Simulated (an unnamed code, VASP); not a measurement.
# SrFe2As2 in two plane-wave programs, part 2 of 3

Aim: how closely do two programs agree when they are given the same cell, functional and k mesh? The cell is taken from a series of VASP runs on this material, whose earlier steps may have relaxed, scaled or displaced it; both programs get it as it stands. Other levels of theory on this material are compared in a session of their own.

VASP 6.6.1 and the unnamed code.

So far. Step 2 (VASP: single point, LDA): The run ends at a pressure of -10.81 GPa, with forces up to 1.7 eV/Å.

## Step 3: unnamed code: single point, LDA

Level of this step: the unnamed code beside VASP: Kohn-Sham DFT, plane waves, LDA (unnamed code).

The unnamed code runs on its default PAW (the set named soft_2) files.

The same cell, functional (in two slightly different forms), mesh and smearing now go to the unnamed code, which takes its cutoff from its data sets.

Input file input.yaml:

```yaml
crystal:
  lattice:
    - [0.0, 2.78915, 6.14825]
    - [2.75875, 0.0, 6.14825]
    - [2.75875, 2.78915, 0.0]
  atoms:
    - { symbol: Sr, position: [0.0, 0.0, 0.0] }
    - { symbol: As, position: [0.6388, 0.6388, 0.3612] }
    - { symbol: As, position: [0.3612, 0.3612, 0.6388] }
    - { symbol: Fe, position: [0.25, 0.25, 0.25], spin: 3.6 }
    - { symbol: Fe, position: [0.75, 0.75, 0.75], spin: -3.6 }
hamiltonian:
  xc: lda
  pseudopotentials: { kind: paw }
magnetization:
  spin_polarized: true
kpoints:
  mp_grid: { grid: [8, 8, 8] }
scf:
  occupations: { method: methfessel_paxton, width: 0.15 }
  n_extra_bands: 10
output:
  forces: true
  stress: true
  eigenvalues: true
```

Command:

```
$ dft run input.yaml --threads 2 --pin off --max-ram 4608MiB --backend cpu --events-out ev --progress --plain --runs-dir out
```

Numbers of over 12 decimals in the logs are rounded to 6 here.

Log:

```text
scf.n_extra_bands = 10 over 36 filled bands (N_el = 72.0): the run solves 46 bands
Engine: dft, aarch64-unknown-linux-gnu
Pseudopotentials: kind: paw
Pseudopotential: Sr, paw, valence charge 10, recommended cutoff 420 eV (normal), Sr.paw
Pseudopotential: As, paw, valence charge 15, recommended cutoff 420 eV (normal), As.paw
Pseudopotential: Fe, paw, valence charge 16, recommended cutoff 420 eV (normal), Fe.paw
Functional definition: SPW92
  exchange = slater_x
  correlation = pw_c
Crystal: 5 atoms, lattice volume = 94.616 Å³
Basis set: ecut = 420 eV, 1889 PW (Γ)
Bands: 46, of which v1, the nominal top of the filled ones, is band 36 counted from 1 (35 counted from 0)
Symmetry: 4 space group operations
Space group: F222 (ITA 22), of the structure as read, at distance tolerance 4.6e-5 Å
Magnetic group: BNS 69.525 (UNI 623), of the structure as read, at distance tolerance 4.6e-5 Å
k-points: 95 of 512 (time reversal used)
Non-local potential: Sr, projectors of the file, l = 0: 3, l = 1: 2, l = 2: 2
Non-local potential: As, projectors of the file, l = 0: 2, l = 1: 2, l = 2: 3, l = 3: 1
Non-local potential: Fe, projectors of the file, l = 0: 3, l = 1: 2, l = 2: 3, l = 3: 1
PAW form: soft (Blöchl's): semilocal exchange-correlation on the pseudo side does not see the compensation charge
PAW frozen core: Sr, regenerated for the run's functional, and the local potential with it (the file was generated under x = pbe(κ = 0.804, μ = 0.219515), c = pbe(β = 0.066725))
PAW frozen core: As, regenerated for the run's functional, and the local potential with it (the file was generated under x = pbe(κ = 0.804, μ = 0.219515), c = pbe(β = 0.066725))
PAW frozen core: Fe, regenerated for the run's functional, and the local potential with it (the file was generated under x = pbe(κ = 0.804, μ = 0.219515), c = pbe(β = 0.066725))
PAW one-centre angular grid: Sr, 110 points (default); XC on 64 Gauss nodes
PAW one-centre angular grid: As, 590 points (default); XC on 64 Gauss nodes
PAW one-centre angular grid: Fe, 590 points (default); XC on 64 Gauss nodes
Initial density: superposition of atomic densities (chi_scale 0.1, normalization cell, long waves kept (reshape's long-wave potential 0.03 eV rms))
Starting moments: Σ|m| = 7.2 μB on 2 of 5 sites
Starting magnetic order: antiferromagnet; an inversion exchanges its spin sublattices: spin-degenerate at every k-point
Initial wavefunctions: pseudopotential atomic-orbital guess
Functional: x = slater, c = lda
iter 1 solved again at ethr=2.66e-3 eV; its pass at ethr=3.10e-3 eV (dr2=1.91e0 eV) is discarded
SCF iter   1: F=—  HF=-21833.527429 eV  |F-HF|=—  |Δ(HF+E_count)|=         —  Δρ=6.62e-2 (↑6.62e-2 ↓6.62e-2)  dr2=2.11e0  dr2_m=3.42e0  M=0.000 μB ∫|m|=4.755 μB  β_m=0.30  ethr=2.66e-3  ⟨swp⟩=1.0  Hψ=48004  notcnv=0
Mixer restart at iter 1: flushing history
preconditioner: auto → Kerker (q_TF=auto, 2.607 Å⁻¹)  [metal: Δε(μ)=0.014 eV  Ē_g=9.190 eV  σ=0.150 eV  W_gap=0.05  n_scr=32 (ndim 8)  ℏωp=22.3 eV  f_vac=0.000  D(μ)=7.63/eV (n_scr^D=90)]
spin=Collinear: Kerker preconditioning applied to the charge; magnetization (m = ρ↑ − ρ↓) channel mixes plain (no charge-response kernel on spin).
SCF iter   2: F=—  HF=-21833.327382 eV  |F-HF|=—  |Δ(HF+E_count)|=   2.00e-1  Δρ=5.33e-2 (↑5.33e-2 ↓5.33e-2)  dr2=1.10e0  dr2_m=2.28e0  M=0.000 μB ∫|m|=4.496 μB  β_m=0.65  ethr=2.66e-3  ⟨swp⟩=2.3  Hψ=10801  notcnv=0  defer=6
SCF iter   3: F=—  HF=-21834.839306 eV  |F-HF|=—  |Δ(HF+E_count)|=    1.51e0  Δρ=3.85e-2 (↑3.85e-2 ↓3.85e-2)  dr2=5.63e-1  dr2_m=1.05e0  M=0.000 μB ∫|m|=3.239 μB  β_m=0.80  ethr=1.53e-3  ⟨swp⟩=3.1  Hψ=19122  notcnv=0  defer=444
SCF iter   4: F=—  HF=-21834.430325 eV  |F-HF|=—  |Δ(HF+E_count)|=   4.09e-1  Δρ=1.19e-2 (↑1.19e-2 ↓1.19e-2)  dr2=7.02e-1  dr2_m=2.02e-3  M=0.000 μB ∫|m|=2.526 μB  β_m=0.75  ethr=7.82e-4  ⟨swp⟩=3.0  Hψ=18997  notcnv=0  defer=668
SCF iter   5: F=—  HF=-21834.274797 eV  |F-HF|=—  |Δ(HF+E_count)|=   1.56e-1  Δρ=9.27e-3 (↑9.27e-3 ↓9.24e-3)  dr2=2.24e-1  dr2_m=2.07e-2  M=0.000 μB ∫|m|=2.466 μB  β_m=0.65  ethr=7.82e-4  ⟨swp⟩=2.2  Hψ=15483  notcnv=0  defer=668
SCF iter   6: F=—  HF=-21834.339667 eV  |F-HF|=—  |Δ(HF+E_count)|=   6.49e-2  Δρ=8.20e-3 (↑8.19e-3 ↓8.20e-3)  dr2=1.46e-1  dr2_m=2.24e-2  M=-0.000 μB ∫|m|=2.668 μB  β_m=0.83  ethr=3.11e-4  ⟨swp⟩=1.2  Hψ=10659  notcnv=0  defer=664
SCF iter   7: F=—  HF=-21834.361274 eV  |F-HF|=—  |Δ(HF+E_count)|=   2.16e-2  Δρ=2.00e-3 (↑2.00e-3 ↓1.93e-3)  dr2=2.48e-3  dr2_m=3.14e-3  M=0.000 μB ∫|m|=2.969 μB  β_m=0.91  ethr=2.03e-4  ⟨swp⟩=2.0  Hψ=12226  notcnv=0  defer=688
SCF iter   8: F=—  HF=-21834.361315 eV  |F-HF|=—  |Δ(HF+E_count)|=   4.02e-5  Δρ=1.31e-3 (↑1.18e-3 ↓1.31e-3)  dr2=4.03e-3  dr2_m=7.05e-4  M=0.000 μB ∫|m|=3.034 μB  β_m=0.96  ethr=3.44e-6  ⟨swp⟩=2.0  Hψ=15415  notcnv=0  defer=664
[...]
iteration 11: the input's own smearing fills from here on; a Gaussian of 0.15 eV has filled iterations ahead of it
[...]
SCF iter  13: F=—  HF=-21834.331907 eV  |F-HF|=—  |Δ(HF+E_count)|=   6.42e-4  S|Δr|=    0.00e0  Δρ=1.31e-3 (↑1.31e-3 ↓9.47e-4)  dr2=5.29e-3  dr2_m=1.50e-4  M=0.013 μB ∫|m|=3.081 μB  β_m=0.28  ethr=2.10e-7  ⟨swp⟩=2.8  Hψ=15493  notcnv=0  defer=664
SCF iter  14: F=—  HF=-21834.331757 eV  |F-HF|=—  |Δ(HF+E_count)|=   1.50e-4  S|Δr|=    0.00e0  Δρ=3.54e-4 (↑1.85e-4 ↓3.54e-4)  dr2=4.60e-4  dr2_m=1.76e-5  M=-0.003 μB ∫|m|=3.081 μB  β_m=0.17  ethr=2.10e-7  ⟨swp⟩=2.0  Hψ=14340  notcnv=0  defer=664
SCF iter  15: F=—  HF=-21834.331727 eV  |F-HF|=—  |Δ(HF+E_count)|=   2.99e-5  S|Δr|=    0.00e0  Δρ=9.31e-5 (↑8.33e-5 ↓9.31e-5)  dr2=6.73e-5  dr2_m=2.03e-6  M=-0.001 μB ∫|m|=3.082 μB  β_m=0.41  ethr=2.10e-7  ⟨swp⟩=1.6  Hψ=8483  notcnv=0  defer=664
SCF iter  16: F=—  HF=-21834.331714 eV  |F-HF|=—  |Δ(HF+E_count)|=   1.35e-5  S|Δr|=    0.00e0  Δρ=3.32e-5 (↑3.32e-5 ↓2.84e-5)  dr2=4.88e-6  dr2_m=1.98e-7  M=-0.000 μB ∫|m|=3.081 μB  β_m=0.62  ethr=9.35e-8  ⟨swp⟩=2.0  Hψ=10312  notcnv=0  defer=664
SCF iter  17: F=—  HF=-21834.331712 eV  |F-HF|=—  |Δ(HF+E_count)|=   1.12e-6  S|Δr|=    0.00e0  Δρ=2.18e-5 (↑2.01e-5 ↓2.18e-5)  dr2=1.76e-6  dr2_m=1.15e-7  M=-0.000 μB ∫|m|=3.082 μB  β_m=0.69  ethr=6.77e-9  ⟨swp⟩=2.0  Hψ=10128  notcnv=0  defer=664
SCF iter  18: F=—  HF=-21834.331712 eV  |F-HF|=—  |Δ(HF+E_count)|=   3.74e-8  S|Δr|=    0.00e0  Δρ=1.93e-5 (↑1.93e-5 ↓1.86e-5)  dr2=1.34e-6  dr2_m=6.91e-8  M=-0.000 μB ∫|m|=3.082 μB  β_m=0.84  ethr=2.45e-9  ⟨swp⟩=1.2  Hψ=8118  notcnv=0  defer=664
SCF iter  19: F=—  HF=-21834.331712 eV  |F-HF|=—  |Δ(HF+E_count)|=   5.08e-9  S|Δr|=    0.00e0  Δρ=1.81e-5 (↑1.81e-5 ↓1.69e-5)  dr2=7.15e-7  dr2_m=1.10e-7  M=-0.000 μB ∫|m|=3.083 μB  β_m=0.92  ethr=1.87e-9  ⟨swp⟩=2.0  Hψ=9677  notcnv=0  defer=664
SCF iter  20: F=—  HF=-21834.331712 eV  |F-HF|=—  |Δ(HF+E_count)|=   7.23e-8  S|Δr|=    0.00e0  Δρ=1.22e-5 (↑4.39e-6 ↓1.22e-5)  dr2=1.91e-7  dr2_m=3.79e-8  M=0.000 μB ∫|m|=3.084 μB  β_m=0.75  ethr=9.94e-10  ⟨swp⟩=2.0  Hψ=12485  notcnv=0  defer=664
SCF iter  21: F=—  HF=-21834.331712 eV  |F-HF|=—  |Δ(HF+E_count)|=   5.88e-9  S|Δr|=    0.00e0  Δρ=1.44e-5 (↑1.44e-5 ↓1.37e-5)  dr2=7.61e-7  dr2_m=1.64e-9  M=0.000 μB ∫|m|=3.084 μB  β_m=0.63  ethr=1.39e-10  ⟨swp⟩=11.1  Hψ=40041  notcnv=0
SCF iter  22: F=-21834.331712 eV  HF=-21834.331712 eV  |F-HF|=8.08e-8  |Δ(HF+E_count)|=   5.64e-8  S|Δr|=    0.00e0  Δρ=5.03e-6 (↑5.03e-6 ↓4.64e-6)  dr2=9.19e-8  dr2_m=3.35e-10  M=0.000 μB ∫|m|=3.084 μB  ethr=1.39e-10  ⟨swp⟩=2.4  Hψ=26137  notcnv=0
SCF 1 converged in 22 iterations: F = -21834.331712 eV  dr2 = 9.19e-8
  greatest PAW one-centre occupation: 1.003 electrons in one spin orbital (limit 2), on the Fe atom at site 3 (counted from 0), in its partial waves of l = 1
this state was not tested for a lower state beside it, because cold or Methfessel-Paxton smearing, or corrected tetrahedra, fill the levels in a way that the test cannot read (fill_not_monotonic; see scf.lower_state_search)
SCF converged after 22 iterations
Magnetization: 0.0000 μB (36.0000 up, 36.0000 down)
Absolute magnetization: 3.0867 μB (∫|ρ↑−ρ↓|, with the PAW one-centre terms)
Spin contamination: 0.9619 ħ² per cell (⟨S²⟩ above its minimum at these occupations)
Per-site moments (μB) at R_I (Å): [(-1.3925507693502995e-7, 1.338161), (-6.337584965517756e-8, 0.986317), (-6.33758497826015e-8, 0.986317), (1.373065, 0.986317), (-1.373057, 0.986317)]
Free energy (F): -21834.331712 eV
Harris-Foulkes:  -21834.331712 eV  (|F-HF|=8.08e-8)
Internal energy: -21834.336481 eV  (E = F + TS)
E sigma→0 (E₀):  -21834.332904 eV
Entropy (-TS):   0.004768 eV (0.954 meV/atom)
Fermi energy:    12.200321 eV
--- Per-component energies (eV) ---
  E_band       = -1080.676531
  E_kinetic    = 1159.918245
  E_local      = -10962.889266  (includes V_loc(G=0)·N_el)
  E_nonlocal   = -676.445425
  E_hartree    = 5108.080383
  E_xc         = -564.479243
  E_vxc        = -625.179159  (∫ρ·V_xc dr)
  E_paw        = -8718.810518  (= ΣΔE_a)
  E_vpaw       = -192.213177  (= ΣTr[D̂ρ^β])
  E_aug_tail   = 0.001637  (compensation charges beyond the density's cutoff)
  E_ewald      = -7184.959961
  E_core_change = 5.247667  (= ΣΔE_core)
  E_smearing   = 0.004768  (= −TS)
  E_closure    = -0.000000  (closes the sum)
  Σ components = -21834.331712   (vs F -21834.331712, Δ=0.00e0)
--- Forces (eV/Å), atoms counted from 1 ---
  atom   1  Sr     0.00000000     0.00000000     0.00000000
  atom   2  As     0.00000000     0.00000000     1.54201761
  atom   3  As     0.00000000     0.00000000    -1.54201761
  atom   4  Fe     0.00000000     0.00000000     0.00000000
  atom   5  Fe     0.00000000     0.00000000     0.00000000
  max |Σ_I F_I| component: 0.00e0 eV/Å
--- Stress (GPa, compression-positive) ---
       -9.100117       0.000000       0.000000
        0.000000     -10.218461       0.000000
        0.000000       0.000000     -10.913042
  P = ⅓ Tr σ = -10.0772 GPa (-100.772 kbar)
--- Band table (eV; the first three rows and the last of 190) ---
  k-point 0 ↑: bands = [... 32 lower, 11.8030, 12.1278, 12.1293, 12.1627, 12.8902, 12.8921, 14.4557, 14.4823, ... 6 higher]
  k-point 1 ↑: bands = [... 32 lower, 11.7195, 11.9188, 12.0332, 12.1497, 12.7952, 12.9605, 14.0890, 14.2394, ... 6 higher]
  k-point 2 ↑: bands = [... 32 lower, 11.4118, 11.7346, 11.7741, 12.0799, 12.5387, 13.1587, 13.8798, 14.2700, ... 6 higher]
  k-point 94 ↓: bands = [... 32 lower, 11.2773, 12.2523, 12.2561, 12.2587, 12.3579, 12.8907, 13.6501, 14.4835, ... 6 higher]
```

The job ended after 3.1 min (2 threads of Arm Neoverse N1, shared host; peak memory 0.8 GiB).

The column dr2 measures how far the density is from self-consistency, as an energy; F and HF (Harris–Foulkes) agree once it is small.

The run ends at a pressure of -10.08 GPa, with forces up to 1.5 eV/Å.

## Step 4: Differences

Known differences besides the potentials themselves: the two LDA forms differ slightly; the data sets hold 72 valence electrons in the unnamed code (default PAW (the set named soft_2) files) and 36 in VASP; the cutoff is 420 eV in the unnamed code and 400 eV in VASP; VASP's log shows a relativistic correction to its local exchange, the unnamed code's none; site moments are counted in spheres of each program's own size. Total energies have different zeros and are not compared.

The two programs side by side:

```csv
quantity,unnamed code,VASP,difference
pressure (GPa),-10.08,-10.81,+0.73
moment on Fe4 (μB),1.37,1.10,+0.28
moment on Fe5 (μB),-1.37,-1.10,-0.28
```

Forces (eV/Å; atoms numbered as in POSCAR):

```csv
atom,"unnamed code x, y, z","VASP x, y, z"
Sr1,"0.000, 0.000, 0.000","0.000, 0.000, 0.000"
As2,"0.000, 0.000, 1.542","0.000, 0.000, 1.697"
As3,"0.000, 0.000, -1.542","0.000, 0.000, -1.697"
Fe4,"0.000, 0.000, 0.000","0.000, 0.000, 0.000"
Fe5,"0.000, 0.000, 0.000","0.000, 0.000, 0.000"
```

The forces differ by 57 meV/Å r.m.s., which is 9.1 % of the r.m.s. force of 0.62 eV/Å (both taken over all components).

## Step 5: unnamed code: single point, PBE

A single point gives forces, pressure and levels at one fixed geometry, so differences don't come from the geometry; what else differs is listed under the comparison.

The cell is taken from a series of VASP runs on this material, whose earlier steps may have relaxed, scaled or displaced it; both programs get it as it stands.

input.yaml, as its differences from that of step 3:

```diff
@@ -12,3 +12,3 @@
 hamiltonian:
-  xc: lda
+  xc: pbe
   pseudopotentials: { kind: paw }
```

Log:

```text
[...]
Crystal: 5 atoms, lattice volume = 94.616 Å³
Basis set: ecut = 420 eV, 1889 PW (Γ), exchange–correlation on 96×96×54 points (8 copies of the dense FFT grid, shifted against one another)
Bands: 46, of which v1, the nominal top of the filled ones, is band 36 counted from 1 (35 counted from 0)
Symmetry: 4 space group operations
[...]
k-point 1 ↑: bands = [... 32 lower, 12.0108, 12.2675, 12.3228, 12.4730, 13.2520, 13.3750, 14.5450, 14.6438, ... 6 higher]
  k-point 2 ↑: bands = [... 32 lower, 11.5835, 12.0654, 12.0832, 12.4893, 13.0051, 13.5617, 14.2939, 14.6505, ... 6 higher]
  k-point 94 ↓: bands = [... 32 lower, 11.5314, 12.5309, 12.5334, 12.5829, 12.7512, 13.3129, 14.1010, 14.8878, ... 6 higher]
[key lines of the parts left out:]
SCF converged after 21 iterations
Magnetization: -0.0000 μB (36.0000 up, 36.0000 down)
Free energy (F): -22220.044888 eV
Fermi energy:    12.614215 eV
P = ⅓ Tr σ = -1.0116 GPa (-10.116 kbar)
```

Run time: 2.9 min. Hardware: 2 threads; peak memory 0.83 GiB; 5.8 min of CPU time.

The run ends at a pressure of -1.01 GPa, with forces up to 0.74 eV/Å.

## Step 6: VASP: single point, PBE

The same cell, functional, mesh and smearing now go to VASP, with its own data sets and cutoff.

Input file INCAR:

```
SYSTEM = SrFe2As2
PREC = Accurate
ENCUT = 400
EDIFF = 1E-07
NELM = 200
ISMEAR = 1
SIGMA = 0.15
LREAL = .FALSE.
ALGO = Normal
GGA = PE
NBANDS = 26
ISPIN = 2
MAGMOM = 0 0 0 3.6 -3.6
LASPH = .TRUE.
LMAXMIX = 4
LORBIT = 11
LWAVE = .FALSE.
LCHARG = .FALSE.
KPAR = 8
```

Input file POSCAR:

```
SrFe2As2
1.0
    0.0000000000      2.7891500000      6.1482500000
    2.7587500000      0.0000000000      6.1482500000
    2.7587500000      2.7891500000      0.0000000000
Sr As Fe
1 2 2
Direct
    0.0000000000      0.0000000000      0.0000000000
    0.6388000000      0.6388000000      0.3612000000
    0.3612000000      0.3612000000      0.6388000000
    0.2500000000      0.2500000000      0.2500000000
    0.7500000000      0.7500000000      0.7500000000
```

Input file KPOINTS:

```
Automatic mesh
0
Gamma
8 8 8
0 0 0
```

PAW data sets: Sr_sv, As and Fe (PBE family, release 64).

Command:

```
$ mpirun -np 8 vasp_std
```

Log:

```text
[banner, memory and clock lines left out]
running    8 mpi-ranks, on    1 nodes
[...]
[... a notice as in an earlier step ...]

 LDA part: xc-table for (Slater+PW92), standard interpolation
 POSCAR, INCAR and KPOINTS ok, starting setup
[...]
entering main loop
       N       E                     dE             d eps       ncg     rms          rms(c)
DAV:   1     0.243972555611E+03    0.24397E+03   -0.13154E+04  9880   0.114E+03
DAV:   2    -0.121993392856E+02   -0.25617E+03   -0.24595E+03  9886   0.302E+02
DAV:   3    -0.323965819782E+02   -0.20197E+02   -0.19595E+02 12940   0.920E+01
DAV:   4    -0.334214022051E+02   -0.10248E+01   -0.10159E+01 16390   0.199E+01
[...]
DAV:  17    -0.300715335857E+02   -0.13348E-05   -0.37759E-05 16136   0.734E-02    0.513E-03
DAV:  18    -0.300715337350E+02   -0.14936E-06   -0.37903E-06 12226   0.126E-02    0.413E-03
DAV:  19    -0.300715336673E+02    0.67714E-07   -0.17590E-07  6928   0.473E-03
   1 F= -.30071534E+02 E0= -.30073298E+02  d E =0.529276E-02  mag=     0.0000
```

OUTCAR, selected parts (step 6):

```text
  Total        0.1870833     -0.4617303     -1.3990030     -0.0000000      0.0000000      0.0000000
  in kB        3.1679611     -7.8186761    -23.6899147     -0.0000000      0.0000000      0.0000000
  external PRESSURE =      -9.4468766 kB  Pullay stress =       0.0000000 kB

 POSITION                                       TOTAL-FORCE (eV/Angst)
 -----------------------------------------------------------------------------------
      0.00000      0.00000      0.00000         0.000000      0.000000      0.000000
      2.75875      2.78915      7.85500         0.000000      0.000000      0.742726
      2.75875      2.78915      4.44150         0.000000      0.000000     -0.742726
      1.37938      1.39457      3.07412        -0.000000     -0.000000      0.000000
      4.13813      4.18372      9.22237         0.000000     -0.000000     -0.000000
 -----------------------------------------------------------------------------------
    total drift:                                0.000000     -0.000000      0.000000

  FREE ENERGIE OF THE ION-ELECTRON SYSTEM (eV)
  ---------------------------------------------------
  free  energy   TOTEN  =       -30.0715336673 eV

  energy  without entropy=      -30.0768264255  energy(sigma->0) =      -30.07329792

 magnetization (x)
# of ion       s       p       d       tot
------------------------------------------
    1        0.000   0.000   0.000   0.000
    2        0.000   0.000   0.000   0.000
    3        0.000   0.000   0.000   0.000
    4        0.023   0.037   1.743   1.803
    5       -0.023  -0.037  -1.743  -1.803
--------------------------------------------------
tot          0.000   0.000   0.000   0.000

[... 2 parts as in an earlier step ...]

[... 1 further part left out ...]
[key lines of the parts left out:]
E-fermi :   5.1289
```

The run ends at a pressure of -0.94 GPa, with forces up to 0.74 eV/Å.

## Step 7: Comparison

Compared:

```csv
quantity,unnamed code,VASP,difference
pressure (GPa),-1.01,-0.94,-0.07
moment on Fe4 (μB),1.76,1.80,-0.04
moment on Fe5 (μB),-1.76,-1.80,+0.04
```

Forces (eV/Å; atoms numbered as in POSCAR):

```csv
atom,"unnamed code x, y, z","VASP x, y, z"
Sr1,"0.000, 0.000, 0.000","0.000, 0.000, 0.000"
As2,"0.000, 0.000, 0.741","0.000, 0.000, 0.743"
As3,"0.000, 0.000, -0.741","0.000, 0.000, -0.743"
Fe4,"0.000, 0.000, 0.000","0.000, 0.000, 0.000"
Fe5,"0.000, 0.000, 0.000","0.000, 0.000, 0.000"
```

The forces differ by 0.7 meV/Å r.m.s., which is 0.3 % of the r.m.s. force of 0.27 eV/Å (both taken over all components). The unnamed code's pressure holds a Pulay correction of 0.03 GPa; VASP's holds none.

(Part 2 of 3 ends here.)

[Lines on the potential files, build, host, timing and source positions are cut from VASP's logs without a mark.]

[Logs are printed without paths, hosts, clocks, repeated set-up lines and the standing remarks that a program may print on its own settings, such as how far it seeks lower states.]

[Hosts, paths, dates, database ids (printed as entryN), source tags and the programs' standing remarks are cut or masked in the printed files.]
